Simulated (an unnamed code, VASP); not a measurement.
# Rb3AlF6 (Fm-3m): VASP beside the unnamed code, part 2 of 2

Wanted: the spread between two codes on one cell, functional and k mesh. The cell is taken from a series of runs on this material, whose earlier steps may have relaxed, scaled, displaced or heated it; both programs get it as it stands.

VASP 6.6.1 and the unnamed code.

So far: Set-up; the unnamed code: relaxation of cell and atoms, PBEsol.

## (3) VASP: relaxation of cell and atoms, PBEsol

Level of this step: VASP Kohn-Sham DFT of a periodic cell, PBEsol, VASP PAW PBE potentials, recommended; plane waves and PAW (Rb_sv, Al, F) (VASP).

The same cell, functional, mesh and smearing now go to VASP, with its own data sets.

Lines of VASP's logs that name or quote its potential files are left out.

INCAR

```
  PREC = Accurate
  ENCUT = 600
  EDIFF = 1E-7
  ISMEAR = -1
  SIGMA = 0.01
  LREAL = F
  LASPH = T
  NELM = 80
  ALGO = Normal
  ISIF = 3
  LWAVE = F
  LCHARG = F
  GGA = PS
  IBRION = 2
  NSW = 80
  EDIFFG = -0.01
```

POSCAR

```
Rb3AlF6
1.0
    0.0000000000      4.4223094000      4.4223094000
    4.4223094000      0.0000000000      4.4223094000
    4.4223094000      4.4223094000      0.0000000000
Rb Al F
3 1 6
Direct
    0.7500000000      0.7500000000      0.7500000000
    0.2500000000      0.2500000000      0.2500000000
    0.5000000000      0.5000000000      0.5000000000
    0.0000000000      0.0000000000      0.0000000000
    0.7951639400      0.2048360600      0.2048360600
    0.2048360600      0.2048360600      0.7951639400
    0.2048360600      0.7951639400      0.7951639400
    0.2048360600      0.7951639400      0.2048360600
    0.7951639400      0.2048360600      0.7951639400
    0.7951639400      0.7951639400      0.2048360600
```

KPOINTS

```
Automatic mesh
0
Gamma
  5 5 5
```

PAW data sets: Rb_sv, Al and F (PBE family, release 64).

The run is started by

```bash
> mpirun -np 1 vasp_std > vasp.out
```

Numbers of over 12 decimals in the logs are rounded to 6 here.

What it wrote:

```text
[banner, memory and clock lines left out]
POSCAR found type information on POSCAR RbAlF
 POSCAR found :  3 types and      10 ions
|                                                                             |
|                                                                             |
|     You enforced a specific xc type in the INCAR file but a different       |
|     [... a line on the potential file left out ...]
|     I HOPE YOU KNOW WHAT YOU ARE DOING!                                     |
|                                                                             |

 LDA part: xc-table for (Slater+PW92), standard interpolation
 POSCAR, INCAR and KPOINTS ok, starting setup
 FFT: planning ... GRIDC
 FFT: planning ... GRID_SOFT
 FFT: planning ... GRID
 WAVECAR not read
 entering main loop
N       E                     dE             d eps       ncg     rms          rms(c)
DAV:   1     0.564968408006E+03    0.56497E+03   -0.41379E+04   860   0.174E+03
DAV:   2    -0.177531672747E+02   -0.58272E+03   -0.57371E+03  1082   0.372E+02
DAV:   3    -0.532160470346E+02   -0.35463E+02   -0.35384E+02  1112   0.972E+01
DAV:   4    -0.550905110116E+02   -0.18745E+01   -0.18726E+01  1453   0.137E+01
DAV:   5    -0.551033144734E+02   -0.12803E-01   -0.12803E-01  1061   0.143E+00    0.126E+01
DAV:   6    -0.505612079386E+02    0.45421E+01   -0.18272E+01   985   0.267E+01    0.625E+00
DAV:   7    -0.504618289768E+02    0.99379E-01   -0.16396E+00  1058   0.613E+00    0.357E+00
DAV:   8    -0.503901266034E+02    0.71702E-01   -0.29219E-01   977   0.348E+00    0.864E-01
DAV:   9    -0.503844848978E+02    0.56417E-02   -0.97587E-02  1064   0.149E+00    0.308E-01
DAV:  10    -0.503868321375E+02   -0.23472E-02   -0.10365E-02  1173   0.450E-01    0.106E-01
DAV:  11    -0.503871229569E+02   -0.29082E-03   -0.11665E-03  1061   0.166E-01    0.438E-02
DAV:  12    -0.503871628507E+02   -0.39894E-04   -0.18488E-04  1098   0.741E-02    0.236E-02
DAV:  13    -0.503871614805E+02    0.13702E-05   -0.44115E-05  1063   0.333E-02    0.441E-03
DAV:  14    -0.503871614131E+02    0.67443E-07   -0.37648E-06  1189   0.920E-03    0.208E-03
DAV:  15    -0.503871614547E+02   -0.41597E-07   -0.56627E-07  1069   0.356E-03
   1 F= -.50387161E+02 E0= -.50387161E+02  d E =-.503872E+02
[...]
2 F= -.50391593E+02 E0= -.50391593E+02  d E =-.443200E-02
[...]
3 F= -.50392528E+02 E0= -.50392528E+02  d E =-.536640E-02
       N       E                     dE             d eps       ncg     rms          rms(c)
DAV:   1    -0.503936885779E+02   -0.11607E-02   -0.44067E-02   860   0.122E+00    0.244E-01
DAV:   2    -0.503927417718E+02    0.94681E-03   -0.40455E-03   896   0.328E-01    0.505E-02
DAV:   3    -0.503926757425E+02    0.66029E-04   -0.12795E-04  1018   0.553E-02    0.227E-02
DAV:   4    -0.503926641964E+02    0.11546E-04   -0.75330E-05  1068   0.362E-02    0.817E-03
DAV:   5    -0.503926655801E+02   -0.13837E-05   -0.46310E-06   999   0.110E-02    0.336E-03
DAV:   6    -0.503926668523E+02   -0.12722E-05   -0.65091E-07  1061   0.502E-03    0.177E-03
DAV:   7    -0.503926672423E+02   -0.39003E-06   -0.75679E-08   590   0.140E-03    0.922E-04
DAV:   8    -0.503926672818E+02   -0.39461E-07   -0.23690E-08   523   0.704E-04
   4 F= -.50392667E+02 E0= -.50392667E+02  d E =-.139425E-03
[... lines that VASP prints between these steps are left out, but for these:]
 reached required accuracy - stopping structural energy minimisation
```

Hardware: 1 MPI rank of an x86-64 processor (model not recorded), shared host.

From OUTCAR (step 3):

```text
 ion  position               nearest neighbor table
   1  0.750  0.750  0.750-   7 3.15   9 3.15  10 3.15   5 3.15   8 3.15  10 3.15   5 3.15   6 3.15
                             9 3.15   6 3.15   7 3.15   8 3.15   4 3.83   3 3.83   3 3.83   4 3.83
   2  0.250  0.250  0.250-   5 3.15   9 3.15  10 3.15   7 3.15   8 3.15  10 3.15   6 3.15   7 3.15
                             9 3.15   5 3.15   6 3.15   8 3.15   3 3.83   4 3.83   4 3.83   4 3.83
   3  0.500  0.500  0.500-   5 2.61   6 2.61   7 2.61   8 2.61   9 2.61  10 2.61   2 3.83   2 3.83
                             1 3.83   2 3.83   2 3.83   1 3.83   1 3.83   1 3.83   4 4.42   4 4.42
   4  0.000  0.000  0.000-   5 1.81   6 1.81   7 1.81   8 1.81   9 1.81  10 1.81   1 3.83   1 3.83
                             1 3.83   2 3.83   1 3.83   2 3.83   2 3.83   2 3.83   3 4.42   3 4.42
   5  0.795  0.205  0.205-   4 1.81   3 2.61   2 3.15   1 3.15   1 3.15   2 3.15
   6  0.205  0.205  0.795-   4 1.81   3 2.61   2 3.15   1 3.15   1 3.15   2 3.15
   7  0.205  0.795  0.795-   4 1.81   3 2.61   1 3.15   1 3.15   2 3.15   2 3.15
   8  0.205  0.795  0.205-   4 1.81   3 2.61   2 3.15   1 3.15   1 3.15   2 3.15
   9  0.795  0.205  0.795-   4 1.81   3 2.61   1 3.15   1 3.15   2 3.15   2 3.15
  10  0.795  0.795  0.205-   4 1.81   3 2.61   1 3.15   1 3.15   2 3.15   2 3.15

----------------------------------------------------------------------------------------

  volume of cell :     172.9726

  direct lattice vectors                    reciprocal lattice vectors
     0.000000000  4.422309400  4.422309400    -0.113063098  0.113063098  0.113063098
     4.422309400  0.000000000  4.422309400     0.113063098 -0.113063098  0.113063098
     4.422309400  4.422309400  0.000000000     0.113063098  0.113063098 -0.113063098

 k-point     7 :      -0.2000    0.2000    0.0000
  band No.  band energies     occupation
      1     -25.1683      2.00000
      2     -25.1427      2.00000
      3     -24.3523      2.00000
      4     -22.2639      2.00000
      5     -21.6547      2.00000
      6     -21.6397      2.00000
      7     -21.6044      2.00000
      8     -21.3955      2.00000
      9     -21.3782      2.00000
     10      -9.4336      2.00000
     11      -9.3722      2.00000
     12      -9.3700      2.00000
     13      -9.3529      2.00000
     14      -9.2536      2.00000
     15      -9.2461      2.00000
     16      -8.7142      2.00000
     17      -8.5980      2.00000
     18      -8.5596      2.00000
     19      -5.6649      2.00000
     20      -4.5765      2.00000
     21      -4.5507      2.00000
     22      -4.2638      2.00000
     23      -3.8589      2.00000
     24      -3.7740      2.00000
     25      -3.7654      2.00000
     26      -3.2727      2.00000
     27      -2.9982      2.00000
     28      -2.8005      2.00000
     29      -2.7461      2.00000
     30      -2.7145      2.00000
     31      -2.6575      2.00000
     32      -2.6030      2.00000
     33      -2.5456      2.00000
     34      -2.0889      2.00000
     35      -2.0820      2.00000
     36      -2.0773      2.00000
     37       5.3256      0.00000
     38       7.1415      0.00000
     39       7.4084      0.00000
     40       7.4259      0.00000
     41       7.4589      0.00000
     42       7.6780      0.00000
     43       8.0197      0.00000

 k-point     8 :       0.4000    0.4000    0.0000
  band No.  band energies     occupation
      1     -25.1604      2.00000
      2     -25.1439      2.00000
      3     -24.3530      2.00000
      4     -22.2728      2.00000
      5     -21.6575      2.00000
      6     -21.6575      2.00000
      7     -21.6389      2.00000
      8     -21.3777      2.00000
      9     -21.3447      2.00000
     10      -9.4449      2.00000
     11      -9.4449      2.00000
     12      -9.3157      2.00000
     13      -9.2198      2.00000
     14      -9.2198      2.00000
     15      -9.1937      2.00000
     16      -8.6860      2.00000
     17      -8.5982      2.00000
     18      -8.5982      2.00000
     19      -5.9100      2.00000
     20      -4.4479      2.00000
     21      -4.2717      2.00000
     22      -4.2717      2.00000
     23      -4.0575      2.00000
     24      -3.7407      2.00000
     25      -3.7407      2.00000
     26      -3.4260      2.00000
     27      -3.3698      2.00000
     28      -2.7764      2.00000
     29      -2.6907      2.00000
     30      -2.6907      2.00000
     31      -2.6646      2.00000
     32      -2.5158      2.00000
     33      -2.5158      2.00000
     34      -2.2016      2.00000
     35      -2.2016      2.00000
     36      -2.0352      2.00000
     37       6.0715      0.00000
     38       6.8004      0.00000
     39       7.2918      0.00000
     40       7.3943      0.00000
     41       7.4820      0.00000
     42       7.9652      0.00000
     43       7.9653      0.00000

 k-point     9 :      -0.4000    0.4000    0.0000
  band No.  band energies     occupation
      1     -25.1553      2.00000
      2     -25.1474      2.00000
      3     -24.3528      2.00000
      4     -22.2840      2.00000
      5     -21.6520      2.00000
      6     -21.6502      2.00000
      7     -21.6402      2.00000
      8     -21.3837      2.00000
      9     -21.3423      2.00000
     10      -9.4307      2.00000
     11      -9.4118      2.00000
     12      -9.3337      2.00000
     13      -9.2335      2.00000
     14      -9.2313      2.00000
     15      -9.1769      2.00000
     16      -8.6595      2.00000
     17      -8.6238      2.00000
     18      -8.5846      2.00000
     19      -5.8576      2.00000
     20      -4.4251      2.00000
     21      -4.4123      2.00000
     22      -4.3477      2.00000
     23      -4.0187      2.00000
     24      -3.7820      2.00000
     25      -3.7490      2.00000
     26      -3.3954      2.00000
     27      -3.2637      2.00000
     28      -2.7801      2.00000
     29      -2.7276      2.00000
     30      -2.6768      2.00000
     31      -2.6320      2.00000
     32      -2.5875      2.00000
     33      -2.5368      2.00000
     34      -2.2023      2.00000
     35      -2.1984      2.00000
     36      -2.0547      2.00000
     37       6.5683      0.00000
     38       6.6688      0.00000
     39       7.2220      0.00000
     40       7.4960      0.00000
     41       7.5252      0.00000
     42       8.0735      0.00000
     43       8.2058      0.00000

------------------------ aborting loop because EDIFF is reached ----------------------------------------

  FORCE on cell =-STRESS in cart. coord.  units (eV):
  Direction    XX          YY          ZZ          XY          YZ          ZX
  --------------------------------------------------------------------------------------
  augment   104.98178   104.98178   104.98178    -0.00015    -0.00015    -0.00015
  -------------------------------------------------------------------------------------
  Total       -0.0580737     -0.0580737     -0.0580737      0.0000000      0.0000000     -0.0000000
  in kB       -0.5356539     -0.5356539     -0.5356539      0.0000000      0.0000000     -0.0000000
  external PRESSURE =      -0.5356539 kB  Pullay stress =       0.0000000 kB

 VOLUME and BASIS-vectors are now :
 -----------------------------------------------------------------------------
  energy-cutoff  :      600.00
  volume of cell :      173.70
      direct lattice vectors                 reciprocal lattice vectors
     0.000000000  4.428521119  4.428521119    -0.112904508  0.112904508  0.112904508
     4.428521119  0.000000000  4.428521119     0.112904508 -0.112904508  0.112904508
     4.428521119  4.428521119 -0.000000000     0.112904508  0.112904508 -0.112904508

 POSITION                                       TOTAL-FORCE (eV/Angst)
 -----------------------------------------------------------------------------------
      6.64278      6.64278      6.64278        -0.000000      0.000000      0.000000
      2.21426      2.21426      2.21426         0.000000      0.000000     -0.000000
      4.42852      4.42852      4.42852        -0.000000      0.000000      0.000000
      4.42852      0.00000      4.42852        -0.000000      0.000000      0.000000
      1.82165      4.42852      4.42852         0.007689      0.000000     -0.000000
      4.42852      4.42852      1.82165        -0.000000      0.000000      0.007689
      7.03539      4.42852      4.42852        -0.007689      0.000000      0.000000
      4.42852      1.82165      4.42852        -0.000000      0.007689     -0.000000
      4.42852      7.03539      4.42852        -0.000000     -0.007689      0.000000
      4.42852      4.42852      7.03539        -0.000000      0.000000     -0.007689
 -----------------------------------------------------------------------------------
    total drift:                                0.000000      0.000000      0.000000

  FREE ENERGIE OF THE ION-ELECTRON SYSTEM (eV)
  ---------------------------------------------------
  free  energy   TOTEN  =       -50.3926672818 eV

  energy  without entropy=      -50.3926672818  energy(sigma->0) =      -50.39266728

 reached required accuracy - stopping structural energy minimisation

[... 1 further part left out ...]
```

CONTCAR:

```
Rb3AlF6
   1.00000000000000
     0.0000000000000000    4.4285211193695737    4.4285211193695737
     4.4285211193695737    0.0000000000000000    4.4285211193695737
     4.4285211193695737    4.4285211193695737   -0.0000000000000000
  Rb              Al              F
     3     1     6
Direct
     0.7500000000000000    0.7500000000000000    0.7500000000000000
     0.2500000000000000    0.2500000000000000    0.2500000000000000
     0.5000000000000000    0.5000000000000000    0.5000000000000000
     0.0000000000000000    1.0000000000000000    0.0000000000000000
     0.7943275794459241    0.2056724205540758    0.2056724205540758
     0.2056724205540758    0.2056724205540758    0.7943275794459241
     0.2056724205540758    0.7943275794459241    0.7943275794459241
     0.2056724205540758    0.7943275794459241    0.2056724205540758
     0.7943275794459241    0.2056724205540758    0.7943275794459241
     0.7943275794459241    0.7943275794459241    0.2056724205540758
```

## (4) Comparison

Known differences besides the potentials themselves: the cutoff is 420 eV in the unnamed code and 600 eV in VASP; the unnamed code makes its cores anew for this functional, VASP keeps those of its PBE data sets; the unnamed code adds a Pulay correction to the stress that steers its cell, VASP none. Total energies have different zeros and are not compared.

Both answers:

```csv
quantity,unnamed code,VASP,difference
volume (Å³),173.90,173.70,+0.12 %
"edge a after relaxation, in the typed setting (Å)",6.265,6.263,+0.04 %
```

## (5) Outcome

| Quantity | Value |
| --- | --- |
| difference in volume (relaxation of cell and atoms, PBEsol) | 0.12 % |

In words: The difference in volume is 0.12 % (relaxation of cell and atoms, PBEsol), within the 1.2 % picked in this series as the mark of a large difference, as far as the stopping tolerances let one tell. Such differences can come from data sets, numerical settings and the points named under the comparisons, not from the functional's error against experiment.

[Lines on the potential files, build, host, timing and source positions are cut from VASP's logs without a mark.]

[Logs are printed without paths, hosts, clocks, repeated set-up lines and the standing remarks that a program may print on its own settings, such as how far it seeks lower states.]

[Hosts, paths, dates, database ids (printed as entryN), source tags and the programs' standing remarks are cut or masked in the printed files.]

[VASP runs that did not converge can be left out without a line of their own.]
